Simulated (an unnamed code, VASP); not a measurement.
# Cross-check of BaCo2As2 between VASP and the unnamed code, part 2 of 3

One calculation is typed for both programs; each brings its own data sets and cutoff. How far apart do they land? The cell is taken from a series of VASP runs on this material, whose earlier steps may have relaxed, scaled or displaced it; both programs get it as it stands.

VASP 6.6.1 and the unnamed code.

So far: The structure; VASP: relaxation of cell and atoms, PBEsol.

**3. The unnamed code: relaxation of cell and atoms, PBEsol**

Level of this step: the unnamed code beside VASP: Kohn-Sham DFT, plane waves, PBEsol (unnamed code).

The unnamed code runs on its default PAW (the set named soft_2) files.

The same cell, functional, mesh and smearing now go to the unnamed code, which takes its cutoff from its data sets.

Contents of input.yaml:

```yaml
crystal:
  lattice:
    - [-1.9471605976, 1.9471605976, 6.2672517017]
    - [1.9471605976, -1.9471605976, 6.2672517017]
    - [1.9471605976, 1.9471605976, -6.2672517017]
  atoms:
    - { symbol: Ba, position: [0.0, 0.0, 0.0] }
    - { symbol: As, position: [0.3474857528, 0.3474857528, 0.0] }
    - { symbol: As, position: [0.6525142472, 0.6525142472, 0.0] }
    - { symbol: Co, position: [0.25, 0.75, 0.5], spin: 2.0 }
    - { symbol: Co, position: [0.75, 0.25, 0.5], spin: 2.0 }
hamiltonian:
  xc: pbesol
  pseudopotentials: { kind: paw }
magnetization:
  spin_polarized: true
kpoints:
  mp_grid: { grid: [10, 10, 10] }
scf:
  occupations: { method: methfessel_paxton, width: 0.15 }
relax:
  f_tol: 0.01
  max_steps: 60
  cell: { stress_tol: 0.05 }
output:
  forces: true
  stress: true
```

The run is started by

```bash
$ dft run input.yaml --threads 4 --pin off --max-ram 9216MiB --backend cpu --events-out ev --progress --plain --runs-dir out
```

Numbers of over 12 decimals in the logs are rounded to 6 here.

Log:

```text
basis.fft_grid_basis auto: the FFT boxes are laid along the combinations [[1, 0, 1], [0, 1, 1], [0, 0, 1]] of the cell's own vectors, 3.894, 3.894 and 6.846 Å long. The dense box has 27×27×48 points. Along the cell's own vectors, as sized, it would have 48×48×48, 3.16 times as many. Of the 16 symmetry operations that the crystal satisfies within crystal.symmetry.tolerance (time reversal apart; of a slab, those that k [...]
Engine: dft, aarch64-unknown-linux-gnu
Pseudopotentials: kind: paw
Pseudopotential: Ba, paw, valence charge 10, recommended cutoff 420 eV (normal), Ba.paw
Pseudopotential: As, paw, valence charge 15, recommended cutoff 420 eV (normal), As.paw
Pseudopotential: Co, paw, valence charge 17, recommended cutoff 420 eV (normal), Co.paw
Functional definition: PBEsol
  exchange = pbesol_x
  correlation = pbesol_c
Crystal: 5 atoms, lattice volume = 95.047 Å³
Basis set: ecut = 420 eV, 1897 PW (Γ), FFT grids on a1+a3, a2+a3, a3, exchange–correlation on 54×54×96 points (8 copies of the dense FFT grid, shifted against one another)
Bands: 47, of which v1, the nominal top of the filled ones, is band 37 counted from 1 (36 counted from 0)
Symmetry: 16 space group operations
Space group: I4/mmm (ITA 139), of the structure as read, at distance tolerance 4.6e-5 Å
Magnetic group: BNS 139.531 (UNI 1191), of the structure as read, at distance tolerance 4.6e-5 Å
k-points: 102 of 1000
Non-local potential: Ba, projectors of the file, l = 0: 3, l = 1: 2, l = 2: 2, l = 3: 2
Non-local potential: As, projectors of the file, l = 0: 2, l = 1: 2, l = 2: 3, l = 3: 1
Non-local potential: Co, projectors of the file, l = 0: 3, l = 1: 2, l = 2: 3, l = 3: 1
PAW form: soft (Blöchl's): semilocal exchange-correlation on the pseudo side does not see the compensation charge
PAW frozen core: Ba, regenerated for the run's functional, and the local potential with it (the file was generated under x = pbe(κ = 0.804, μ = 0.219515), c = pbe(β = 0.066725))
PAW frozen core: As, regenerated for the run's functional, and the local potential with it (the file was generated under x = pbe(κ = 0.804, μ = 0.219515), c = pbe(β = 0.066725))
PAW frozen core: Co, regenerated for the run's functional, and the local potential with it (the file was generated under x = pbe(κ = 0.804, μ = 0.219515), c = pbe(β = 0.066725))
PAW one-centre angular grid: Ba, 194 points (default); XC on 64 Gauss nodes
PAW one-centre angular grid: As, 590 points (default); XC on 64 Gauss nodes
PAW one-centre angular grid: Co, 590 points (default); XC on 64 Gauss nodes
Initial density: superposition of atomic densities (chi_scale 0.1, normalization cell, long waves kept (reshape's long-wave potential 0.03 eV rms))
Starting moments: Σ|m| = 4 μB on 2 of 5 sites
Initial wavefunctions: pseudopotential atomic-orbital guess
Functional: x = pbesol(κ = 0.804, μ = 0.123457), c = pbesol(β = 0.046)
SCF iter   1: F=—  HF=-25677.098099 eV  |F-HF|=—  |Δ(HF+E_count)|=         —  Δρ=3.92e-2 (↑3.92e-2 ↓3.33e-2)  dr2=1.02e1  dr2_m=3.33e-2  M=3.470 μB ∫|m|=3.751 μB  β_m=0.30  ethr=3.10e-3  ⟨swp⟩=9.1  Hψ=46569  notcnv=0  defer=11
Mixer restart at iter 1: flushing history
preconditioner: auto → Kerker (q_TF=auto, 2.617 Å⁻¹)  [metal: Δε(μ)=0.004 eV  Ē_g=8.482 eV  σ=0.150 eV  W_gap=0.01  n_scr=32 (ndim 8)  ℏωp=22.9 eV  f_vac=0.000  D(μ)=6.49/eV (n_scr^D=62)]
spin=Collinear: Kerker preconditioning applied to the charge; magnetization (m = ρ↑ − ρ↓) channel mixes plain (no charge-response kernel on spin).
SCF iter   2: F=—  HF=-25675.534547 eV  |F-HF|=—  |Δ(HF+E_count)|=    1.56e0  Δρ=2.12e-2 (↑1.90e-2 ↓2.12e-2)  dr2=3.12e0  dr2_m=1.09e-1  M=3.218 μB ∫|m|=3.502 μB  β_m=0.37  ethr=3.10e-3  ⟨swp⟩=2.9  Hψ=15016  notcnv=0  defer=640
SCF iter   3: F=—  HF=-25676.281147 eV  |F-HF|=—  |Δ(HF+E_count)|=   7.47e-1  Δρ=2.65e-2 (↑1.67e-2 ↓2.65e-2)  dr2=1.01e0  dr2_m=3.05e-1  M=2.857 μB ∫|m|=3.158 μB  β_m=0.19  ethr=3.10e-3  ⟨swp⟩=3.0  Hψ=13779  notcnv=0  defer=635
SCF iter   4: F=—  HF=-25676.637691 eV  |F-HF|=—  |Δ(HF+E_count)|=   3.57e-1  Δρ=3.09e-2 (↑1.42e-2 ↓3.09e-2)  dr2=7.67e-1  dr2_m=3.68e-1  M=2.612 μB ∫|m|=2.922 μB  β_m=0.14  ethr=1.36e-3  ⟨swp⟩=1.8  Hψ=11840  notcnv=0  defer=626
SCF iter   5: F=—  HF=-25677.236450 eV  |F-HF|=—  |Δ(HF+E_count)|=   5.99e-1  Δρ=2.21e-2 (↑2.21e-2 ↓2.06e-2)  dr2=2.67e-1  dr2_m=3.58e-1  M=2.321 μB ∫|m|=2.640 μB  β_m=0.38  ethr=1.04e-3  ⟨swp⟩=2.0  Hψ=14218  notcnv=0  defer=654
SCF iter   6: F=—  HF=-25677.999237 eV  |F-HF|=—  |Δ(HF+E_count)|=         —  Δρ=3.67e-2 (↑3.67e-2 ↓2.71e-2)  dr2=1.55e-1  dr2_m=8.76e-1  M=0.863 μB ∫|m|=1.069 μB  β_m=0.72  ethr=3.61e-4  ⟨swp⟩=2.4  Hψ=16176  notcnv=0  defer=652
Mixer restart at iter 6: flushing history
SCF iter   7: F=—  HF=-25677.938028 eV  |F-HF|=—  |Δ(HF+E_count)|=   6.12e-2  Δρ=2.34e-2 (↑2.68e-3 ↓2.34e-2)  dr2=3.59e-1  dr2_m=1.17e-1  M=0.856 μB ∫|m|=0.987 μB  β_m=0.86  ethr=2.09e-4  ⟨swp⟩=2.1  Hψ=18302  notcnv=0  defer=653
SCF iter   8: F=—  HF=-25678.123101 eV  |F-HF|=—  |Δ(HF+E_count)|=   1.85e-1  Δρ=2.55e-2 (↑2.55e-2 ↓1.00e-2)  dr2=5.95e-1  dr2_m=5.65e-2  M=0.723 μB ∫|m|=0.827 μB  β_m=0.70  ethr=2.09e-4  ⟨swp⟩=3.1  Hψ=21638  notcnv=0  defer=517
[...]
SCF iter  19: F=—  HF=-25677.952354 eV  |F-HF|=—  |Δ(HF+E_count)|=   1.16e-6  S|Δr|=    0.00e0  Δρ=6.04e-5 (↑6.04e-5 ↓4.61e-5)  dr2=9.68e-6  dr2_m=5.37e-8  M=0.811 μB ∫|m|=0.890 μB  β_m=0.76  ethr=2.99e-9  ⟨swp⟩=2.4  Hψ=15839  notcnv=0  defer=527
SCF iter  20: F=—  HF=-25677.952354 eV  |F-HF|=—  |Δ(HF+E_count)|=   7.01e-7  S|Δr|=    0.00e0  Δρ=7.36e-6 (↑6.84e-6 ↓7.36e-6)  dr2=2.81e-7  dr2_m=5.69e-10  M=0.811 μB ∫|m|=0.890 μB  β_m=0.64  ethr=2.99e-9  ⟨swp⟩=2.1  Hψ=11481  notcnv=0  defer=527
SCF iter  21: F=-25677.952354 eV  HF=-25677.952354 eV  |F-HF|=1.41e-8  |Δ(HF+E_count)|=   3.18e-8  S|Δr|=    0.00e0  Δρ=3.94e-6 (↑3.94e-6 ↓2.39e-6)  dr2=3.21e-8  dr2_m=1.09e-9  M=0.811 μB ∫|m|=0.890 μB  ethr=1.35e-10  ⟨swp⟩=3.8  Hψ=38284  notcnv=0
SCF 1 converged in 21 iterations: F = -25677.952354 eV  dr2 = 3.21e-8
  greatest PAW one-centre occupation: 1.001 electrons in one spin orbital (limit 2), on the Co atom at site 4 (counted from 0), in its partial waves of l = 1
relax step   1: F+E_penalty+E_count = -25677.95235371 eV  Δ(F+E_penalty+E_count) = +0.000e0 eV  max|allowed force component| = 3.920e-2 eV/Å  Δτ_max = 0.0000 Å  P = -0.833 GPa  Ω = 95.047 Å³  (21 SCF iters, dr2 threshold 1.00e-7 eV, accepted)
[...]
relax step   2: F+E_penalty+E_count = -25677.95578650 eV  Δ(F+E_penalty+E_count) = -3.433e-3 eV  max|allowed force component| = 3.741e-2 eV/Å  Δτ_max = 0.0175 Å  P = +0.074 GPa  Ω = 93.659 Å³  energy of the carried Pulay correction = +4.385e-4 eV  (8 SCF iters, dr2 threshold 5.00e-7 eV, accepted)
[...]
relax step   3: F+E_penalty+E_count = -25677.95655905 eV  Δ(F+E_penalty+E_count) = -7.725e-4 eV  max|allowed force component| = 5.768e-3 eV/Å  Δτ_max = 0.0045 Å  P = -0.021 GPa  Ω = 93.891 Å³  energy of the carried Pulay correction = +3.648e-4 eV  (8 SCF iters, dr2 threshold 3.77e-7 eV, accepted)
[...]
relax step   4: F+E_penalty+E_count = -25677.95704387 eV  Δ(F+E_penalty+E_count) = -4.848e-4 eV  max|allowed force component| = 2.158e-2 eV/Å  Δτ_max = 0.0000 Å  P = -0.014 GPa  Ω = 93.887 Å³  energy of the carried Pulay correction = +3.659e-4 eV  (9 SCF iters, dr2 threshold 7.39e-8 eV, accepted)
[...]
relax step   5: F+E_penalty+E_count = -25677.95740084 eV  Δ(F+E_penalty+E_count) = -3.570e-4 eV  max|allowed force component| = 3.875e-3 eV/Å  Δτ_max = 0.0051 Å  P = -0.016 GPa  Ω = 93.721 Å³  energy of the carried Pulay correction = +4.187e-4 eV  (10 SCF iters, dr2 threshold 2.91e-8 eV, accepted)
[...]
relax step   6: F+E_penalty+E_count = -25677.95705938 eV  Δ(F+E_penalty+E_count) = +3.415e-4 eV  max|allowed force component| = 3.832e-3 eV/Å  Δτ_max = 0.0000 Å  P = -0.021 GPa  Ω = 93.721 Å³  stress off target by 3.59e-2 GPa  SCF on the basis re-selected at this cell (its energy is not comparable with the rows above)  (7 SCF iters)
basis re-selected at this cell: Δ(F+E_penalty+E_count) = +3.415e-4 eV, ΔP = -0.005 GPa vs the last step (what re-selecting the basis moved, of the pressure what is left beyond the Pulay correction that the steps carried, after the strain that the cell walked since its last selection, with what the two solves' SCF thresholds leave and, on support functions, any second-order correction that the steps lacked; it is no m [...]
SCF converged after 7 iterations
Stability not checked: this state was not tested for a lower state beside it, because cold or Methfessel-Paxton smearing, or corrected tetrahedra, fill the levels in a way that the test cannot read (fill_not_monotonic; see scf.lower_state_search)
Magnetization: 0.6621 μB (37.3311 up, 36.6689 down)
Absolute magnetization: 0.7267 μB (∫|ρ↑−ρ↓|, with the PAW one-centre terms)
Spin contamination: 0.0145 ħ² per cell (⟨S²⟩ above its minimum at these occupations)
Per-site moments (μB) at R_I (Å): [(0.015067, 1.371923), (0.000117559, 0.947234), (0.000117559, 0.947234), (0.309293, 0.947234), (0.309293, 0.947234)]
Free energy (F): -25677.957059 eV
Harris-Foulkes:  -25677.957059 eV  (|F-HF|=6.55e-11)
Internal energy: -25677.955130 eV  (E = F + TS)
E sigma→0 (E₀):  -25677.956577 eV
Entropy (-TS):   -0.001930 eV (-0.386 meV/atom)
Fermi energy:    13.501002 eV
--- Per-component energies (eV) ---
  E_band       = -1036.504913
  E_kinetic    = 1292.429381
  E_local      = -13648.180570  (includes V_loc(G=0)·N_el)
  E_nonlocal   = -356.473483
  E_hartree    = 6473.098999
  E_xc         = -642.920479
  E_vxc        = -707.534954  (∫ρ·V_xc dr)
  E_paw        = -11699.573006  (= ΣΔE_a)
  E_vpaw       = -562.943159  (= ΣTr[D̂ρ^β])
  E_aug_tail   = 0.000176  (compensation charges beyond the density's cutoff)
  E_ewald      = -7098.797275
  E_core_change = 2.461129  (= ΣΔE_core)
  E_smearing   = -0.001930  (= −TS)
  E_closure    = -0.000000  (closes the sum)
  Σ components = -25677.957059   (vs F -25677.957059, Δ=0.00e0)
--- Forces (eV/Å), atoms counted from 1 ---
  atom   1  Ba     0.00000000     0.00000000     0.00000000
  atom   2  As     0.00000000    -0.00000000    -0.00383215
  atom   3  As     0.00000000     0.00000000     0.00383215
  atom   4  Co    -0.00000000    -0.00000000     0.00000000
  atom   5  Co    -0.00000000    -0.00000000     0.00000000
  max |Σ_I F_I| component: 5.22e-18 eV/Å
--- Stress (GPa, compression-positive) ---
       -0.035905       0.000000       0.000000
        0.000000      -0.035905       0.000000
        0.000000      -0.000000       0.008944
  P = ⅓ Tr σ = -0.0210 GPa (-0.210 kbar)
--- Relaxed structure (5 steps of the walk, 5 accepted, 1 SCFs on fresh bases) ---
  F+E_penalty+E_count = -25677.95705938 eV   max|allowed force component| = 3.832e-3 eV/Å   (the final SCF, on the basis selected at the relaxed cell)
  cell:  # Å, volume = 93.7209 Å³
    - [-1.928805, 1.928805, 6.297960]
    - [1.928805, -1.928805, 6.297960]
    - [1.928805, 1.928805, -6.297960]
  atoms:
    - { symbol: Ba, position: [0, 0, 0] }
    - { symbol: As, position: [0.348931, 0.348931, 0] }
    - { symbol: As, position: [0.651069, 0.651069, 0] }
    - { symbol: Co, position: [0.25, 0.750000, 0.500000] }
    - { symbol: Co, position: [0.750000, 0.25, 0.500000] }
```

The job ended after 1.9 min (4 threads of Arm Neoverse V1, shared host; peak memory 0.94 GiB; 7.5 min of CPU time).

**4. Comparison**

Known differences besides the potentials themselves: both relaxations stop at a tolerance, which leaves soft axes loose, and VASP keeps its plane-wave basis; the data sets hold 74 valence electrons in the unnamed code (default PAW (the set named soft_2) files) and 38 in VASP; the cutoff is 420 eV in the unnamed code and 450 eV in VASP; the unnamed code makes its cores anew for this functional, VASP keeps those of its PBE data sets; the unnamed code adds a Pulay correction to the stress that steers its cell, VASP none; site moments are counted in spheres of each program's own size. Total energies have different zeros and are not compared.

Both answers:

```csv
quantity,unnamed code,VASP,difference
volume (Å³),93.72,95.05,-1.40 %
"edge a after relaxation, in the typed setting (Å)",6.863,6.846,+0.26 %
total moment (μB),0.66,0.80,-0.14
moment on Co4 (μB),0.31,0.39,-0.08
moment on Co5 (μB),0.31,0.39,-0.08
```

The walks stopped with -0.02 GPa left in the unnamed code and -0.03 GPa in VASP; each walk ends within a tolerance, so the volume difference is uncertain by about these residues over the bulk modulus, most in soft cells.

A further unnamed-code single point at VASP's end cell gives -0.84 GPa where VASP has -0.03 GPa.

(Part 2 of 3 ends here.)

[Lines on the potential files, build, host, timing and source positions are cut from VASP's logs without a mark.]

[Logs are printed without paths, hosts, clocks, repeated set-up lines and the standing remarks that a program may print on its own settings, such as how far it seeks lower states.]

[Hosts, paths, dates, database ids (printed as entryN), source tags and the programs' standing remarks are cut or masked in the printed files.]
